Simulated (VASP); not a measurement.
**In2Au: single point with PBE**

Crystal: In2Au.

```
CELL_PARAMETERS angstrom
0.00000 3.25100 3.25100
3.25100 0.00000 3.25100
3.25100 3.25100 0.00000
ATOMIC_POSITIONS crystal
Au 0.00000 0.00000 0.00000
In 0.75000 0.75000 0.75000
In 0.25000 0.25000 0.25000
```

```yaml
Program: VASP 6.6.1
Task: single point
Functional: PBE
Potentials_or_basis: VASP PAW PBE potentials, release 64 (Au, In_d)
Cutoff: 520 eV
k_mesh: 7 × 7 × 7
Occupations: gaussian, width 0.028 eV
Spin: no spin polarisation
Further_INCAR_settings: ALGO = Normal; EDIFF = 1e-06
```

```
Pressure               : 5.7 GPa
Band gap on the k mesh : none (metal or under the smearing width)
```

Levels at points of the mesh, in eV from the Fermi level:
| k point | band 16 | band 17 | band 18 | band 19 | band 20 | band 21 |
| --- | --- | --- | --- | --- | --- | --- |
| (0.00, 0.00, 0.00) | -4.87 | 0.28 | 3.04 | 3.04 | 3.04 | 3.70 |

It took 37 s on 1 thread of Intel(R) Xeon(R) Platinum 8488C (Sapphire Rapids), with other jobs on the host, peak memory 0.21 GiB.

The run has no spin-orbit coupling, so splittings on Au are missing.
